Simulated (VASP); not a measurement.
# SiMo17S35 (a cell with a defect) in VASP: single point with LDA

Aim: the single point of SiMo17S35 (a cell with a defect) with LDA.

All numbers are computed with VASP 6.6.1; they aren't measurements. Logs are shortened: lines on timing, memory, paths and dates and some standing lists are left out, and cuts for length are marked.

## 1. The cell of the first run

The cell holds a defect, 53 atoms: a = 9.367 Å, b = 9.367 Å, c = 12.083 Å, α = 90.00°, β = 90.00°, γ = 120.00°.

## 2. Single point, LDA

Contents of INCAR:

```
  PREC = Accurate
  ENCUT = 400
  EDIFF = 1E-6
  ISMEAR = -1
  SIGMA = 0.01
  LREAL = Auto
  LASPH = T
  NELM = 120
  ALGO = Normal
  ISIF = 2
  LWAVE = F
  LCHARG = F
  NBANDS = 258
  GGA_COMPAT = F
```

Contents of KPOINTS:

```
Automatic mesh
0
Gamma
  1 1 1
  0.25 0.25 0.25
```

Contents of POSCAR:

```
SiMo17S35
1.0
    9.3669868000      0.0000000800      0.0000000000
   -4.6834934700      8.1120484800      0.0000000000
    0.0000000000      0.0000000000     12.0827026900
Mo S Si
17 35 1
Direct
    0.2173648600      0.1098671100      0.2503760200
    0.1043580400      0.2060966700      0.7503805700
    0.2174554200      0.4431669700      0.2503779900
    0.1043273300      0.5635036800      0.7504746800
    0.2174320900      0.7764913900      0.2503320600
    0.1112940200      0.8883584400      0.7504623400
    0.5506748500      0.1099519400      0.2503492500
    0.4387901100      0.2123505500      0.7502446600
    0.5506805500      0.4432758800      0.2503343000
    0.5505603100      0.7762844900      0.2503687400
    0.4382911500      0.8881050200      0.7504702700
    0.8841336700      0.1098715400      0.2503392800
    0.7825642100      0.2242859200      0.7503715100
    0.8843049900      0.4434257400      0.2504505100
    0.7812132100      0.5517235700      0.7502497600
    0.8840847300      0.7764087600      0.2503823900
    0.7780870600      0.8929083800      0.7503685800
    0.2191774700      0.1088314600      0.6171887000
    0.1068628700      0.2209188700      0.3812203300
    0.2192873300      0.1088276100      0.8835388900
    0.1069411400      0.2207986000      0.1195422100
    0.1070021600      0.5539254700      0.3811873600
    0.2789329700      0.4707769100      0.7508003600
    0.1069967500      0.5538904200      0.1195592700
    0.2192817300      0.7773982900      0.6175183600
    0.1065310600      0.8871780900      0.3811103700
    0.2191540000      0.7772564700      0.8835215100
    0.1065663500      0.8871280800      0.1195803700
    0.5566761300      0.1102405000      0.6202525300
    0.4399295900      0.2206703200      0.3811016000
    0.5565300400      0.1102596600      0.8804598100
    0.4399853900      0.2206771400      0.1196037600
    0.5505939600      0.4381635000      0.6193882300
    0.4395257500      0.5534937300      0.3811622400
    0.5504817200      0.4378994100      0.8810133900
    0.4394622200      0.5534974300      0.1195204500
    0.5485348200      0.7730475000      0.6199754100
    0.4399877800      0.8872202500      0.3810940900
    0.5484916300      0.7729128100      0.8808777300
    0.4399737800      0.8871843300      0.1196314200
    0.8902840000      0.1098972100      0.6187687900
    0.7733437800      0.2206387000      0.3810600200
    0.8903305300      0.1099764900      0.8819840700
    0.7735707700      0.2208532700      0.1196388900
    0.8913120000      0.4458263900      0.6168118800
    0.7732754200      0.5539756600      0.3812317200
    0.8909930000      0.4456657200      0.8838515900
    0.7735063800      0.5540809800      0.1196047200
    0.8879905700      0.7781317300      0.6208729100
    0.7733733100      0.8869336000      0.3810276700
    0.8878074900      0.7779478000      0.8798125000
    0.7733374500      0.8869123100      0.1197122000
    0.5390910000      0.6004306500      0.7503288300
```

Potentials or basis: VASP PAW LDA potentials, release 64 (Mo_sv, S, Si).

Command:

```
> cat potpaw_LDA.64/Mo_sv/POTCAR potpaw_LDA.64/S/POTCAR potpaw_LDA.64/Si/POTCAR > POTCAR
> mpirun -np 1 vasp_std > vasp.out
```

OUTCAR:

```text
PREC = Accurate
   ENCUT = 400
   EDIFF = 1E-6
   ISMEAR = -1
   LREAL = Auto
   LASPH = T
   NELM = 120
   ISIF = 2

 ion  position               nearest neighbor table
   1  0.217  0.110  0.250-  21 2.39  19 2.39  30 2.40  32 2.40  26 2.40  28 2.40  12 3.12   3 3.12
                             7 3.12   9 3.12  16 3.12   5 3.12
   2  0.104  0.206  0.750-  23 2.18  43 2.36  41 2.36  18 2.36  20 2.36  17 3.00   6 3.01  13 3.10
                             8 3.10   4 3.35
   3  0.217  0.443  0.250-  24 2.39  22 2.39  34 2.40  36 2.40  19 2.40  21 2.40  10 3.12   9 3.12
                             1 3.12  14 3.12  12 3.12   5 3.12
   4  0.104  0.564  0.750-  23 2.20  27 2.37  25 2.37  47 2.37  45 2.37  15 2.97   6 3.01  11 3.09
                            13 3.10   2 3.35
   5  0.217  0.776  0.250-  28 2.39  26 2.39  40 2.40  38 2.40  24 2.40  22 2.40  14 3.12  10 3.12
                            16 3.12   3 3.12   7 3.12   1 3.12
   6  0.111  0.888  0.750-  51 2.39  49 2.39  25 2.39  27 2.40  20 2.41  18 2.41   2 3.01   4 3.01
                             8 3.05  11 3.06  15 3.12  17 3.14
   7  0.551  0.110  0.250-  32 2.39  30 2.39  42 2.40  38 2.40  40 2.40  44 2.40   1 3.12   9 3.12
                             5 3.12  12 3.12  14 3.12  10 3.12
   8  0.439  0.212  0.750-  29 2.38  31 2.38  18 2.40  20 2.40  35 2.42  33 2.42  11 3.03   6 3.05
                             2 3.10  13 3.17  15 3.19  53 3.27
   9  0.551  0.443  0.250-  34 2.39  36 2.39  32 2.40  30 2.40  46 2.40  48 2.40  10 3.12   3 3.12
                            16 3.12   7 3.12   1 3.12  14 3.12
  10  0.551  0.776  0.250-  40 2.39  38 2.39  52 2.40  50 2.40  34 2.40  36 2.40   9 3.12   3 3.12
                             5 3.12  16 3.12  12 3.12   7 3.12
  11  0.438  0.888  0.750-  31 2.39  29 2.39  25 2.40  27 2.40  39 2.41  37 2.41   8 3.03   6 3.06
                             4 3.09  17 3.16  13 3.19  53 3.27
[... 45 lines left out ...]
  51  0.888  0.778  0.880-   6 2.39  17 2.40  15 2.41
  52  0.773  0.887  0.120-  16 2.39  10 2.40  12 2.40
  53  0.539  0.600  0.750-  23 2.11  37 2.23  39 2.23  35 2.23  33 2.23  17 2.53  15 2.53   8 3.27
                            11 3.27

  LATTYP: Found a hexagonal cell.
 ALAT       =     9.3669868000
 C/A-ratio  =     1.2899241718

  Lattice vectors:

 A1 = (   9.3669868000,   0.0000000800,   0.0000000000)
 A2 = (  -4.6834934700,   8.1120484800,   0.0000000000)
 A3 = (   0.0000000000,   0.0000000000,  12.0827026900)

Analysis of symmetry for initial positions (statically):
=====================================================================
 Subroutine PRICEL returns:
 Original cell was already a primitive cell.

 Routine SETGRP: Setting up the symmetry group for a
 hexagonal supercell.

 Subroutine GETGRP returns: Found  1 space group operations
 (whereof  1 operations were pure point group operations)
 out of a pool of 24 trial point group operations.

The static configuration has the point symmetry C_1 .

Analysis of symmetry for dynamics (positions and initial velocities):
=====================================================================
 Subroutine PRICEL returns:
 Original cell was already a primitive cell.

 Routine SETGRP: Setting up the symmetry group for a
 hexagonal supercell.

 Subroutine GETGRP returns: Found  1 space group operations
 (whereof  1 operations were pure point group operations)
 out of a pool of 24 trial point group operations.

The dynamic configuration has the point symmetry C_1 .

 Subroutine INISYM returns: Found  1 space group operations
 (whereof  1 operations are pure point group operations),
 and found     1 'primitive' translations

----------------------------------------------------------------------------------------

                                     Primitive cell

  volume of cell :     918.1096

  direct lattice vectors                    reciprocal lattice vectors
     9.366986800  0.000000080  0.000000000     0.106757917  0.061636713  0.000000000
    -4.683493470  8.112048480  0.000000000    -0.000000001  0.123273424  0.000000000
     0.000000000  0.000000000 12.082702690     0.000000000  0.000000000  0.082762940

  length of vectors
     9.366986800  9.366986795 12.082702690     0.123273424  0.123273424  0.082762940

  position of ions in fractional coordinates (direct lattice)
     0.217364860  0.109867110  0.250376020
     0.104358040  0.206096670  0.750380570
     0.217455420  0.443166970  0.250377990
     0.104327330  0.563503680  0.750474680
     0.217432090  0.776491390  0.250332060
     0.111294020  0.888358440  0.750462340
[... 45 lines left out ...]
     0.773337450  0.886912310  0.119712200
     0.539091000  0.600430650  0.750328830

  ion indices of the primitive-cell ions
   primitive index   ion index
                 1           1
                 2           2
                 3           3
                 4           4
                 5           5
                 6           6
[... 45 lines left out ...]
                52          52
                53          53

----------------------------------------------------------------------------------------

 KPOINTS: Automatic mesh

Automatic generation of k-mesh.
 Grid dimensions read from file:
 generate k-points for:    1    1    1

 Generating k-lattice:

  Cartesian coordinates                     Fractional coordinates (reciprocal lattice)
     0.106757917  0.061636713  0.000000000     1.000000000  0.000000000  0.000000000
    -0.000000001  0.123273424  0.000000000     0.000000000  1.000000000  0.000000000
     0.000000000  0.000000000  0.082762940     0.000000000  0.000000000  1.000000000

  Length of vectors
     0.123273424  0.123273424  0.082762940

  Shift w.r.t. Gamma in fractional coordinates (k-lattice)
     0.250000000  0.250000000  0.250000000

 Subroutine IBZKPT returns following result:
 ===========================================

 Found      6 irreducible k-points:

 Following reciprocal coordinates:
            Coordinates               Weight
  0.250000  0.250000  0.250000      2.000000
 -0.250000  0.500000  0.250000      2.000000
  0.500000  0.250000  0.250000      2.000000
 -0.250000 -0.250000  0.250000      2.000000
  0.250000  0.500000  0.250000      2.000000
  0.500000 -0.250000  0.250000      2.000000
   k-points           NKPTS =      6   k-points in BZ     NKDIM =      6   number of bands    NBANDS=    258
   number of dos      NEDOS =    301   number of ions     NIONS =     53
   total plane-waves  NPLWV = 327680
   dimension x,y,z NGX =    64 NGY =   64 NGZ =   80
   dimension x,y,z NGXF=   128 NGYF=  128 NGZF=  160
   ions per type =              17  35   1
   NGX,Y,Z   is equivalent  to a cutoff of  11.36, 11.36, 11.01 a.u.
   NGXF,Y,Z  is equivalent  to a cutoff of  22.72, 22.72, 22.01 a.u.
 SYSTEM =  unknown system
   PREC   = accura    normal or accurate (medium, high low for compatibility)
   ISTART =      0    job   : 0-new  1-cont  2-samecut
   ICHARG =      2    charge: 1-file 2-atom 10-const
   ISPIN  =      1    spin polarized calculation?
   LNONCOLLINEAR =      F non collinear calculations
   LSORBIT =      F    spin-orbit coupling
   LASPH  =      T    aspherical Exc in radial PAW
   ENCUT  =  400.0 eV  29.40 Ry    5.42 a.u.  15.28 15.28 19.70*2*pi/ulx,y,z
   NELM   =    120;   NELMIN=  2; NELMDL= -5     # of ELM steps
   EDIFF  = 0.1E-05   stopping-criterion for ELM
   LREAL  =      T    real-space projection
   EDIFFG = 0.1E-04   stopping-criterion for IOM
   NSW    =      0    number of steps for IOM
[... 5 lines left out ...]
   TEBEG  =    0.0;   TEEND  =   0.0 temperature during run
   PSTRESS=    0.0 pullay stress
   NELECT =     452.0000    total number of electrons
   NUPDOWN=      -1.0000    fix difference up-down
   EMIN   =  10.00;   EMAX   =-10.00  energy-range for DOS
   EFERMI =   0.00;   METHOD = LEGACY
   ISMEAR =    -1;   SIGMA  =   0.01  broadening in eV -4-tet -1-fermi 0-gaus
   EFERMI_NEDOS =   21; number of points for ismear=-14 and -15
   IALGO  =     38    algorithm
   IMIX   =      4    mixing-type and parameters
     AMIX     =   0.40;   BMIX     =  1.00
     AMIX_MAG =   1.60;   BMIX_MAG =  1.00
  volume/ion in A,a.u.               =      17.32       116.90
  Fermi-wavevector in a.u.,A,eV,Ry     =   1.292675  2.442802 22.735465  1.671010
  Thomas-Fermi vector in A             =   2.424368
   LORBIT       =      0    0 simple, 1 ext, 2 COOP (PROOUT), +10 PAW based schemes
   GGA     = CA    functional components
   LHFCALC =     F    Hartree Fock is set to
   AEXX    =    0.0000 exact exchange contribution
   IVDW    =     0    specifies the selected vdW correction
   LEPSILON=     F    determine dielectric tensor
   LRPA    =     F    only Hartree local field effects (RPA)
 non-spin polarized calculation
  energy-cutoff  :      400.00
  volume of cell :      918.11
 maximum number of plane-waves:     16670
 NGX is ok and might be reduce to    64
   NGX = 31   NGY = 31   NGZ = 39

 number of electron     452.0000074 magnetization

 Free energy of the ion-electron system (eV)
  ---------------------------------------------------
  ext. energy  EPLUGINS =         0.00000000
  ---------------------------------------------------
  free energy    TOTEN  =      -423.84663380 eV

  energy without entropy =     -423.84663372  energy(sigma->0) =     -423.84663376

 E-fermi :   7.7671     XC(G=0): -11.2199

 val. band max:        7.6185968840   @ k =  -0.2500   0.5000   0.2500
 cond. band min:       7.9202998895   @ k =   0.5000  -0.2500   0.2500
 fundamental gap:      0.3017030055
 Fermi energy:         7.7670589932

 k-point     1 :       0.2500    0.2500    0.2500
  band No.  band energies     occupation
      1     -53.4517      2.00000
      2     -53.4413      2.00000
      3     -53.4401      2.00000
      4     -53.4200      2.00000
      5     -53.4193      2.00000
      6     -53.4122      2.00000
[... 1435 lines left out ...]
    237       9.3086      0.00000
    238       9.3336      0.00000
 [bands above 238 left out]

------------------------ aborting loop because EDIFF is reached ----------------------------------------

  FORCE on cell =-STRESS in cart. coord.  units (eV):
  Direction    XX          YY          ZZ          XY          YZ          ZX
  --------------------------------------------------------------------------------------
  -------------------------------------------------------------------------------------
  Total        1.8417642      1.3351232    -22.8120692     -0.2474285      0.1074001      0.0870603
  in kB        3.2140311      2.3299006    -39.8089503     -0.4317832      0.1874221      0.1519275
  external PRESSURE =     -11.4216729 kB  Pullay stress =       0.0000000 kB

 VOLUME and BASIS-vectors are now :
 -----------------------------------------------------------------------------
  energy-cutoff  :      400.00
  volume of cell :      918.11
      direct lattice vectors                 reciprocal lattice vectors
     9.366986800  0.000000080  0.000000000     0.106757917  0.061636713  0.000000000
    -4.683493470  8.112048480  0.000000000    -0.000000001  0.123273424  0.000000000
     0.000000000  0.000000000 12.082702690     0.000000000  0.000000000  0.082762940

 POSITION                                       TOTAL-FORCE (eV/Angst)
 -----------------------------------------------------------------------------------
      1.52149      0.89125      3.02522         0.112242     -0.060267     -0.001901
      0.01227      1.67187      9.06663         0.088563     -0.285348     -0.008397
     -0.03867      3.59499      3.02524         0.109967     -0.062665     -0.004082
     -1.66193      4.57117      9.06776        -0.021638      0.138790     -0.016823
     -1.60001      6.29894      3.02469         0.107167     -0.053057      0.009834
     -3.11813      7.20641      9.06761        -0.087147      0.152178     -0.014580
[... 45 lines left out ...]
      3.08999      7.19468      1.44645        -0.053029      0.040893      0.358232
      2.23755      4.87072      9.06600         0.057115     -0.068209     -0.003859
 -----------------------------------------------------------------------------------
    total drift:                                0.003265     -0.003801     -0.003900

  FREE ENERGIE OF THE ION-ELECTRON SYSTEM (eV)
  ---------------------------------------------------
  free  energy   TOTEN  =      -423.8466337987 eV

  energy  without entropy=     -423.8466337218  energy(sigma->0) =     -423.84663376
```

It took 46 min on 1 thread of AMD EPYC 7R43 (Zen 3), shared host; peak memory 0.83 GiB.

What came out:

```
Free energy            : -423.8466 eV
Pressure               : -1.1 GPa
Largest force          : 0.496 eV/Å
Band gap on the k mesh : 0.30 eV
```

Forces in eV/Å, atoms in the order of the input:
```
Mo   0.112 -0.060 -0.002
Mo   0.089 -0.285 -0.008
Mo   0.110 -0.063 -0.004
Mo  -0.022  0.139 -0.017
Mo   0.107 -0.053  0.010
Mo  -0.087  0.152 -0.015
Mo   0.120 -0.076 -0.003
Mo  -0.098  0.158  0.006
Mo   0.114 -0.075  0.004
Mo   0.112 -0.069 -0.002
Mo  -0.062  0.156 -0.006
Mo   0.126 -0.064  0.006
Mo  -0.184 -0.073 -0.006
Mo   0.107 -0.071 -0.014
Mo  -0.114 -0.053  0.007
Mo   0.107 -0.061  0.000
Mo   0.115  0.017  0.005
S    0.087 -0.112  0.401
S   -0.055 -0.008 -0.415
S    0.082 -0.101 -0.399
S   -0.067  0.004  0.410
S   -0.074  0.045 -0.410
S   -0.277  0.102  0.006
S   -0.079  0.041  0.415
S    0.013 -0.045  0.382
S   -0.052  0.024 -0.365
S    0.015 -0.034 -0.390
S   -0.062  0.030  0.371
S    0.034 -0.072  0.404
S   -0.058  0.026 -0.377
S    0.039 -0.061 -0.404
S   -0.064  0.025  0.377
S    0.117 -0.067  0.419
S   -0.038  0.052 -0.418
S    0.124 -0.052 -0.396
S   -0.032  0.051  0.422
S   -0.057  0.201  0.269
S   -0.055  0.019 -0.376
S   -0.049  0.212 -0.275
S   -0.052  0.024  0.372
S   -0.042  0.023  0.201
S   -0.036  0.033 -0.360
S   -0.040  0.016 -0.198
S   -0.047  0.023  0.369
S    0.021  0.010  0.496
S   -0.044  0.047 -0.383
S    0.024  0.025 -0.484
S   -0.055  0.037  0.375
S    0.091 -0.076  0.372
S   -0.058  0.042 -0.360
S    0.092 -0.076 -0.365
S   -0.053  0.041  0.358
Si   0.057 -0.068 -0.004
```

Caveat: the k points lie up to 0.77 Å⁻¹ apart.
